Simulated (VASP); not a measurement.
# ZnBr2 (C2/m): band edges, masses and strain, part 8 of 11

Wanted: where the band edges of ZnBr2 lie, how heavy the carriers are and how strain moves the gap. The start is a computed cell from the Materials Project.

VASP 6.6.1, plane waves and PAW; the level of theory is named at each step.

So far, least gap on mesh and path (eV): step 3 (bands on a dense mesh) 3.08; step 8 (bands on the mesh of the strain series) 3.08; step 10 (bands of the strained cell, strain hydrostatic -0.5 %) 3.09; step 12 (bands of the strained cell, strain hydrostatic 0.5 %) 3.08; step 14 (bands of the strained cell, strain along x -0.5 %) 3.10.

### 15. Strained cell, atoms relaxed, strain along x 0.5 %

Level of this step: PBEsol; plane waves and PAW (Zn, Br) (VASP).

INCAR reads:

```
SYSTEM = ZnBr2
PREC = Accurate
ENCUT = 400
EDIFF = 1E-06
NELM = 100
ISMEAR = 0
SIGMA = 0.02
LREAL = .FALSE.
ALGO = Normal
GGA = PS
NBANDS = 19
LORBIT = 11
LWAVE = .FALSE.
LCHARG = .FALSE.
KPAR = 4
IBRION = 2
NSW = 30
ISIF = 2
EDIFFG = -0.003
```

POSCAR reads:

```
ZnBr2
1.0
    3.1762723500     -2.1405320000      0.0000000000
    3.1762723500      2.1405320000      0.0000000000
   -1.2468733500      0.0000000000      6.9558430000
Zn Br
1 2
Direct
    0.0000000000      0.0000000000      0.0000000000
    0.2703384834      0.2703384834      0.7969717345
    0.7296615166      0.7296615166      0.2030282655
```

KPOINTS reads:

```
Automatic mesh
0
Gamma
8 8 4
0 0 0
```

The projector-augmented-wave data sets are Zn and Br (PBE family, release 64).

Launch:

```bash
> mpirun -np 4 vasp_std
```

The program printed:

```text
[... set-up lines as in an earlier step ...]
 entering main loop
       N       E                     dE             d eps       ncg     rms          rms(c)
DAV:   1     0.160220307885E+03    0.16022E+03   -0.10352E+04  2964   0.111E+03
DAV:   2     0.751866363807E+01   -0.15270E+03   -0.14699E+03  3493   0.252E+02
DAV:   3    -0.772042820951E+01   -0.15239E+02   -0.15180E+02  3380   0.854E+01
DAV:   4    -0.797214376180E+01   -0.25172E+00   -0.25156E+00  3680   0.120E+01
[...]
DAV:  11    -0.754315403928E+01   -0.33206E-04   -0.11882E-04  3244   0.140E-01    0.167E-02
DAV:  12    -0.754315633218E+01   -0.22929E-05   -0.37971E-05  3608   0.105E-01    0.767E-03
DAV:  13    -0.754315640352E+01   -0.71333E-07   -0.46042E-06  3590   0.494E-02
   1 F= -.75431564E+01 E0= -.75431564E+01  d E =-.754316E+01
[... from here on, the cycles between the ionic steps are left out ...]
   2 F= -.75432542E+01 E0= -.75432542E+01  d E =-.977881E-04
   3 F= -.75433352E+01 E0= -.75433352E+01  d E =-.178830E-03
   4 F= -.75433354E+01 E0= -.75433354E+01  d E =-.178976E-03
   5 F= -.75433379E+01 E0= -.75433379E+01  d E =-.253425E-05
   6 F= -.75433440E+01 E0= -.75433440E+01  d E =-.863542E-05
[...]
reached required accuracy - stopping structural energy minimisation
```

Wall time 23 s (4 MPI ranks of Intel Xeon 6975P-C (Granite Rapids), shared host); peak memory 1 GiB.

OUTCAR, selected parts (step 15):

```text
  Total       -1.1252156     -1.8378151     -0.1675162      0.0000000      0.0000000      0.0053125
  in kB      -19.0601853    -31.1310071     -2.8375812      0.0000000      0.0000000      0.0899892
  external PRESSURE =     -17.6762578 kB  Pullay stress =       0.0000000 kB

 POSITION                                       TOTAL-FORCE (eV/Angst)
 -----------------------------------------------------------------------------------
      0.00000     -0.00000      0.00000        -0.000000      0.000000      0.000000
      0.71991      0.00000      5.54734        -0.002592     -0.000000     -0.000596
      4.38576      0.00000      1.40851         0.002592     -0.000000      0.000596
 -----------------------------------------------------------------------------------
    total drift:                                0.000000      0.000000     -0.000000

  FREE ENERGIE OF THE ION-ELECTRON SYSTEM (eV)
  ---------------------------------------------------
  free  energy   TOTEN  =        -7.5433440151 eV

  energy  without entropy=       -7.5433440151  energy(sigma->0) =       -7.54334402

[... 2 parts as in an earlier step ...]

[... 2 further parts left out ...]
[key lines of the parts left out:]
E-fermi :  -1.1958
```

The steps of the relaxation:

```tsv
step	energy less that of the first step (eV)	largest force (eV/Å)
1	0.0000	0.0346
2	-0.0001	0.0232
3	-0.0002	0.0044
4	-0.0002	0.0044
5	-0.0002	0.0036
6	-0.0002	0.0027
```

The relaxed structure:

```xyz
3
Lattice="3.1763 -2.1405 0.0000 3.1763 2.1405 0.0000 -1.2469 0.0000 6.9558" Properties=species:S:1:pos:R:3 pbc="T T T"
Zn    0.0000    0.0000    0.0000
Br    0.7199    0.0000    5.5473
Br    4.3858    0.0000    1.4085
```

First to last step the energy falls by 0.000 eV; the largest move, 0.005 Å, is that of Br3 and 1 other atom alike.

### 16. Bands of the strained cell, strain along x 0.5 %

Edit INCAR of step 15 so:

```diff
@@ -10,3 +10,3 @@
 GGA = PS
-NBANDS = 19
+NBANDS = 26
 LORBIT = 11
@@ -15,5 +15,2 @@
 KPAR = 4
-IBRION = 2
-NSW = 30
 ISIF = 2
-EDIFFG = -0.003
```

POSCAR reads:

```
ZnBr2
1.0
    3.1762723500     -2.1405320000      0.0000000000
    3.1762723500      2.1405320000      0.0000000000
   -1.2468733500      0.0000000000      6.9558430000
Zn Br
1 2
Direct
    0.0000000000      0.0000000000      0.0000000000
    0.2698611503      0.2698611503      0.7975074673
    0.7301388497      0.7301388497      0.2024925327
```

KPOINTS is that of step 15.

KPOINTS_OPT reads:

```
Line mode
16
Line-mode
Reciprocal
  0.00000000   0.00000000   0.00000000 GAMMA
 -0.50000000  -0.50000000   0.00000000 Y

 -0.50000000  -0.50000000   0.00000000 Y
 -0.52486079  -0.52486079   0.31347997 F

 -0.52486079  -0.52486079   0.31347997 F
 -0.50000000  -0.50000000   0.50000000 L

 -0.50000000  -0.50000000   0.50000000 L
 -0.65139931  -0.34860069   0.50000000 I

 -0.34860069   0.34860069   0.50000000 I1
  0.00000000   0.00000000   0.50000000 Z

  0.00000000   0.00000000   0.50000000 Z
 -0.47513921  -0.47513921   0.68652003 F1

 -0.50000000  -0.50000000   0.00000000 Y
 -0.63281191  -0.36718809   0.00000000 X1

 -0.36718809   0.36718809   0.00000000 X
  0.00000000   0.00000000   0.00000000 GAMMA

  0.00000000   0.00000000   0.00000000 GAMMA
 -0.50000000   0.00000000   0.00000000 N

 -0.50000000   0.00000000   0.50000000 M
  0.00000000   0.00000000   0.00000000 GAMMA
```

Launch:

```bash
> mpirun -np 4 vasp_std
```

The program printed:

```text
[... set-up lines as in an earlier step ...]
 entering main loop
       N       E                     dE             d eps       ncg     rms          rms(c)
DAV:   1     0.164234065218E+03    0.16423E+03   -0.97309E+03  4056   0.805E+02
DAV:   2     0.102342947485E+02   -0.15400E+03   -0.14247E+03  4430   0.210E+02
DAV:   3    -0.767061812726E+01   -0.17905E+02   -0.17733E+02  5068   0.751E+01
DAV:   4    -0.797136169528E+01   -0.30074E+00   -0.30051E+00  4682   0.107E+01
[...]
DAV:  11    -0.754334100451E+01   -0.27059E-04   -0.25477E-05  4450   0.402E-02    0.735E-03
DAV:  12    -0.754334297058E+01   -0.19661E-05   -0.61314E-06  4910   0.304E-02    0.293E-03
DAV:  13    -0.754334372951E+01   -0.75892E-06   -0.10427E-06  3974   0.602E-03
   1 F= -.75433437E+01 E0= -.75433437E+01  d E =-.969779E-14
 Start KPOINTS_OPT (optional k-point list driver)
k-point batch [1-78\160]
       N       E                     dE             ncg
DAV:   1     0.540783067802E+03   -0.50030E+05     4056
DAV:   2    -0.111735485395E+05   -0.11714E+05     4536
DAV:   3    -0.125413099412E+05   -0.13678E+04     5122
DAV:   4    -0.125641656896E+05   -0.22856E+02     4592
DAV:   5    -0.125643159565E+05   -0.15027E+00     5246
DAV:   6    -0.125643179241E+05   -0.19677E-02     4836
DAV:   7    -0.125643179599E+05   -0.35794E-04     5148
DAV:   8    -0.125643179606E+05   -0.67391E-06     3570
[...]
k-point batch [157-160\160]
       N       E                     dE             ncg
DAV:   1     0.370790503425E+05   -0.86996E+02      208
DAV:   2     0.364567932151E+05   -0.62226E+03      224
DAV:   3     0.363826886491E+05   -0.74105E+02      252
DAV:   4     0.363813843689E+05   -0.13043E+01      232
DAV:   5     0.363813753280E+05   -0.90408E-02      252
DAV:   6     0.363813751916E+05   -0.13647E-03      248
DAV:   7     0.363813751886E+05   -0.29631E-05      266
DAV:   8     0.363813751885E+05   -0.66480E-07      176
```

It took 26 s on 4 MPI ranks; peak memory 1.2 GiB; 1.7 min of CPU time.

From OUTCAR (step 16):

```text
  Total       -1.1206973     -1.8344667     -0.1655915      0.0000000      0.0000000      0.0043499
  in kB      -18.9836490    -31.0742889     -2.8049773      0.0000000      0.0000000      0.0736833
  external PRESSURE =     -17.6209717 kB  Pullay stress =       0.0000000 kB

 POSITION                                       TOTAL-FORCE (eV/Angst)
 -----------------------------------------------------------------------------------
      0.00000      0.00000      0.00000         0.000000     -0.000000      0.000000
      0.71991      0.00000      5.54734        -0.002589      0.000000     -0.000830
      4.38576      0.00000      1.40851         0.002589      0.000000      0.000830
 -----------------------------------------------------------------------------------
    total drift:                                0.000000      0.000000      0.000000

  FREE ENERGIE OF THE ION-ELECTRON SYSTEM (eV)
  ---------------------------------------------------
  free  energy   TOTEN  =        -7.5433437295 eV

  energy  without entropy=       -7.5433437295  energy(sigma->0) =       -7.54334373

[... 2 parts as in an earlier step ...]

[... 1 further part left out ...]
[key lines of the parts left out:]
E-fermi :  -1.1896
```

The electronic bands at the labelled points (eV, zero at the valence-band top; v1 is the highest filled band, c1 the lowest empty one):

```tsv
point	v4	v3	v2	v1	c1	c2	c3	c4
Γ	-0.50	-0.31	-0.17	-0.09	3.07	4.97	6.41	8.22
0.53 of the way	-1.54	-1.20	-0.40	-0.27	4.09	5.61	7.63	7.89
Y	-2.14	-1.39	-0.56	-0.24	3.32	5.58	7.42	7.69
0.53 of the way	-2.13	-1.39	-0.58	-0.30	3.36	5.68	7.53	7.76
F	-2.12	-1.38	-0.60	-0.39	3.45	5.85	7.77	7.89
0.47 of the way	-2.11	-1.39	-0.61	-0.43	3.48	5.92	7.97	7.99
L	-2.11	-1.40	-0.62	-0.45	3.50	5.95	8.01	8.13
0.47 of the way	-2.29	-1.57	-0.59	-0.35	3.76	6.43	7.65	8.40
I	-2.44	-1.92	-0.45	-0.31	4.30	7.41	7.51	8.49
jump to I1	-2.44	-1.92	-0.45	-0.31	4.30	7.41	7.51	8.49
0.47 of the way	-1.59	-1.24	-0.49	-0.26	4.49	7.07	7.33	7.59
Z	-0.48	-0.35	-0.34	-0.14	3.67	5.00	6.44	7.63
0.47 of the way	-1.31	-1.06	-0.50	-0.38	4.26	6.01	7.46	7.81
F1	-2.12	-1.38	-0.60	-0.39	3.45	5.85	7.77	7.89
jump to Y	-2.14	-1.39	-0.56	-0.24	3.32	5.58	7.42	7.69
0.47 of the way	-2.27	-1.48	-0.61	-0.24	3.54	5.98	7.52	7.66
X1	-2.43	-1.76	-0.57	-0.34	4.09	7.06	7.56	8.10
jump to X	-2.43	-1.76	-0.57	-0.34	4.09	7.06	7.56	8.10
0.47 of the way	-1.77	-1.34	-0.70	-0.15	4.58	6.84	7.69	8.91
Γ	-0.50	-0.31	-0.17	-0.09	3.07	4.97	6.41	8.22
0.53 of the way	-1.56	-0.89	-0.24	-0.08	4.12	5.96	7.08	8.61
N	-1.86	-0.88	-0.52	-0.06	3.84	6.36	8.28	8.61
jump to M	-1.83	-0.79	-0.33	0.00	3.60	6.00	7.87	7.99
0.47 of the way	-1.55	-0.81	-0.21	-0.07	4.15	5.74	6.98	8.75
Γ	-0.50	-0.31	-0.17	-0.09	3.07	4.97	6.41	8.22
```

Of the projections kept (Zn, Br), the largest for each band there; the rest of the weight can lie on other orbitals:

```tsv
point	v4	v3	v2	v1	c1	c2	c3	c4
Γ	Br 0.89	Br 0.98	Br 0.85	Br 1.00	Zn 0.51	Zn 0.63	Zn 0.71	Br 0.62
Y	Br 0.90	Br 0.93	Br 0.91	Br 0.87	Zn 0.58	Zn 0.50	Br 0.71	Zn 0.52
F	Br 0.90	Br 0.93	Br 0.91	Br 0.87	Zn 0.58	Zn 0.50	Br 0.71	Zn 0.51
L	Br 0.90	Br 0.93	Br 0.91	Br 0.87	Zn 0.58	Zn 0.51	Zn 0.51	Br 0.72
I	Br 0.82	Br 0.89	Br 0.94	Br 0.89	Zn 0.52	Br 0.52	Zn 0.51	Br 0.62
I1	Br 0.82	Br 0.89	Br 0.94	Br 0.89	Zn 0.52	Br 0.52	Zn 0.51	Br 0.62
```

Between step 8 and this run (strain along x 0.5 %) the value for the least gap on mesh and path moves from 3.08 eV to 3.07 eV.

### 17. Strained cell, atoms relaxed

Edit INCAR of step 16 so:

```diff
@@ -10,3 +10,3 @@
 GGA = PS
-NBANDS = 26
+NBANDS = 19
 LORBIT = 11
@@ -15,2 +15,5 @@
 KPAR = 4
+IBRION = 2
+NSW = 30
 ISIF = 2
+EDIFFG = -0.003
```

POSCAR reads:

```
ZnBr2
1.0
    3.1604700000     -2.1298293400      0.0000000000
    3.1604700000      2.1298293400      0.0000000000
   -1.2406700000      0.0000000000      6.9558430000
Zn Br
1 2
Direct
    0.0000000000      0.0000000000      0.0000000000
    0.2703384834      0.2703384834      0.7969717345
    0.7296615166      0.7296615166      0.2030282655
```

KPOINTS is that of step 16.

Launch:

```bash
> mpirun -np 4 vasp_std
```

The program printed:

```text
[... set-up lines as in an earlier step ...]
 entering main loop
       N       E                     dE             d eps       ncg     rms          rms(c)
DAV:   1     0.160879944131E+03    0.16088E+03   -0.10367E+04  2964   0.111E+03
DAV:   2     0.723784973377E+01   -0.15364E+03   -0.14728E+03  3552   0.254E+02
DAV:   3    -0.773722416953E+01   -0.14975E+02   -0.14914E+02  3433   0.843E+01
DAV:   4    -0.797803549622E+01   -0.24081E+00   -0.24065E+00  3613   0.117E+01
[...]
DAV:  11    -0.755656133049E+01   -0.31302E-04   -0.11303E-04  3234   0.127E-01    0.170E-02
DAV:  12    -0.755656376539E+01   -0.24349E-05   -0.32995E-05  3600   0.963E-02    0.780E-03
DAV:  13    -0.755656368653E+01    0.78854E-07   -0.46608E-06  3607   0.506E-02
   1 F= -.75565637E+01 E0= -.75565637E+01  d E =-.755656E+01
[...]
2 F= -.75566197E+01 E0= -.75566197E+01  d E =-.559938E-04
[...]
3 F= -.75566641E+01 E0= -.75566641E+01  d E =-.100403E-03
[...]
4 F= -.75566675E+01 E0= -.75566675E+01  d E =-.338319E-05
[...]
5 F= -.75566754E+01 E0= -.75566754E+01  d E =-.113428E-04
[...]
reached required accuracy - stopping structural energy minimisation
```

Wall time 22 s (4 MPI ranks); peak memory 1 GiB.

From OUTCAR (step 17):

```text
  Total       -0.9372545     -1.7944461     -0.1735844      0.0000000      0.0000000     -0.0099754
  in kB      -16.0358455    -30.7018642     -2.9699213      0.0000000      0.0000000     -0.1706734
  external PRESSURE =     -16.5692103 kB  Pullay stress =       0.0000000 kB

 POSITION                                       TOTAL-FORCE (eV/Angst)
 -----------------------------------------------------------------------------------
      0.00000      0.00000      0.00000         0.000000      0.000000      0.000000
      0.72363      0.00000      5.54111         0.002346      0.000000      0.001485
      4.35664      0.00000      1.41473        -0.002346      0.000000     -0.001485
 -----------------------------------------------------------------------------------
    total drift:                                0.000000      0.000000      0.000000

  FREE ENERGIE OF THE ION-ELECTRON SYSTEM (eV)
  ---------------------------------------------------
  free  energy   TOTEN  =        -7.5566754320 eV

  energy  without entropy=       -7.5566754320  energy(sigma->0) =       -7.55667543

[... 2 parts as in an earlier step ...]

[... 2 further parts left out ...]
[key lines of the parts left out:]
E-fermi :  -1.1122
```

### 18. Bands of the strained cell

Edit INCAR of step 17 so:

```diff
@@ -10,3 +10,3 @@
 GGA = PS
-NBANDS = 19
+NBANDS = 26
 LORBIT = 11
@@ -15,5 +15,2 @@
 KPAR = 4
-IBRION = 2
-NSW = 30
 ISIF = 2
-EDIFFG = -0.003
```

POSCAR reads:

```
ZnBr2
1.0
    3.1604700000     -2.1298293400      0.0000000000
    3.1604700000      2.1298293400      0.0000000000
   -1.2406700000      0.0000000000      6.9558430000
Zn Br
1 2
Direct
    0.0000000000      0.0000000000      0.0000000000
    0.2708402745      0.2708402745      0.7966126051
    0.7291597255      0.7291597255      0.2033873949
```

KPOINTS is that of step 17.

KPOINTS_OPT reads:

```
Line mode
16
Line-mode
Reciprocal
  0.00000000   0.00000000   0.00000000 GAMMA
 -0.50000000  -0.50000000   0.00000000 Y

 -0.50000000  -0.50000000   0.00000000 Y
 -0.52461403  -0.52461403   0.31338310 F

 -0.52461403  -0.52461403   0.31338310 F
 -0.50000000  -0.50000000   0.50000000 L

 -0.50000000  -0.50000000   0.50000000 L
 -0.65125597  -0.34874403   0.50000000 I

 -0.34874403   0.34874403   0.50000000 I1
  0.00000000   0.00000000   0.50000000 Z

  0.00000000   0.00000000   0.50000000 Z
 -0.47538597  -0.47538597   0.68661690 F1

 -0.50000000  -0.50000000   0.00000000 Y
 -0.63285398  -0.36714602   0.00000000 X1

 -0.36714602   0.36714602   0.00000000 X
  0.00000000   0.00000000   0.00000000 GAMMA

  0.00000000   0.00000000   0.00000000 GAMMA
 -0.50000000   0.00000000   0.00000000 N

 -0.50000000   0.00000000   0.50000000 M
  0.00000000   0.00000000   0.00000000 GAMMA
```

Launch:

```bash
> mpirun -np 4 vasp_std
```

The program printed:

```text
[... set-up lines as in an earlier step ...]
 entering main loop
       N       E                     dE             d eps       ncg     rms          rms(c)
DAV:   1     0.164836005129E+03    0.16484E+03   -0.97448E+03  4058   0.811E+02
DAV:   2     0.103650736003E+02   -0.15447E+03   -0.14296E+03  4438   0.212E+02
DAV:   3    -0.767390340233E+01   -0.18039E+02   -0.17868E+02  5078   0.754E+01
DAV:   4    -0.797868203810E+01   -0.30478E+00   -0.30451E+00  4668   0.107E+01
[...]
DAV:  11    -0.755667245589E+01   -0.24947E-04   -0.23568E-05  4428   0.395E-02    0.764E-03
DAV:  12    -0.755667435778E+01   -0.19019E-05   -0.61333E-06  4878   0.304E-02    0.291E-03
DAV:  13    -0.755667502051E+01   -0.66273E-06   -0.97679E-07  3962   0.588E-03
   1 F= -.75566750E+01 E0= -.75566750E+01  d E =-.203136E-12
 Start KPOINTS_OPT (optional k-point list driver)
k-point batch [1-78\160]
       N       E                     dE             ncg
DAV:   1     0.690943855684E+03   -0.51211E+05     4064
DAV:   2    -0.110784543606E+05   -0.11769E+05     4476
DAV:   3    -0.124304610649E+05   -0.13520E+04     5090
DAV:   4    -0.124523870881E+05   -0.21926E+02     4628
DAV:   5    -0.124525330657E+05   -0.14598E+00     5292
DAV:   6    -0.124525349739E+05   -0.19082E-02     4826
DAV:   7    -0.124525350081E+05   -0.34160E-04     5214
DAV:   8    -0.124525350087E+05   -0.62797E-06     3528
[...]
k-point batch [157-160\160]
       N       E                     dE             ncg
DAV:   1     0.375415279797E+05    0.14945E+02      208
DAV:   2     0.369353463486E+05   -0.60618E+03      218
DAV:   3     0.368669930257E+05   -0.68353E+02      262
DAV:   4     0.368658956300E+05   -0.10974E+01      240
DAV:   5     0.368658881348E+05   -0.74952E-02      268
DAV:   6     0.368658880247E+05   -0.11012E-03      256
DAV:   7     0.368658880224E+05   -0.23109E-05      248
DAV:   8     0.368658880223E+05   -0.50233E-07      200
```

It took 25 s on 4 MPI ranks; peak memory 1.2 GiB; 98 s of CPU time.

Parts of OUTCAR (step 18):

```text
  Total       -0.9338911     -1.7904375     -0.1721817      0.0000000      0.0000000     -0.0093290
  in kB      -15.9783010    -30.6332805     -2.9459226      0.0000000      0.0000000     -0.1596133
  external PRESSURE =     -16.5191680 kB  Pullay stress =       0.0000000 kB

 POSITION                                       TOTAL-FORCE (eV/Angst)
 -----------------------------------------------------------------------------------
      0.00000      0.00000      0.00000         0.000000      0.000000      0.000000
      0.72363      0.00000      5.54111         0.002426      0.000000      0.001487
      4.35664      0.00000      1.41473        -0.002426      0.000000     -0.001487
 -----------------------------------------------------------------------------------
    total drift:                                0.000000      0.000000     -0.000000

  FREE ENERGIE OF THE ION-ELECTRON SYSTEM (eV)
  ---------------------------------------------------
  free  energy   TOTEN  =        -7.5566750205 eV

  energy  without entropy=       -7.5566750205  energy(sigma->0) =       -7.55667502

[... 2 parts as in an earlier step ...]

[... 1 further part left out ...]
[key lines of the parts left out:]
E-fermi :  -1.1261
```

The run ends at a pressure of -1.65 GPa, with forces up to 0.0028 eV/Å.

[end of part 8 of 11]

[Lines on the potential files, build, host, timing and source positions are cut from VASP's logs without a mark.]

[Logs are printed without paths, hosts, clocks, repeated set-up lines and the standing remarks that a program may print on its own settings, such as how far it seeks lower states.]

[Hosts, paths, dates, database ids (printed as entryN), source tags and the programs' standing remarks are cut or masked in the printed files.]

[In band tables of VASP the shares of atoms and orbitals are scaled to a sum of 1 inside the atoms' spheres.]

[Gaps and slopes under strain along one axis are those of the sampled path and mesh points; where strain splits equal valleys, another of them can be the edge.]
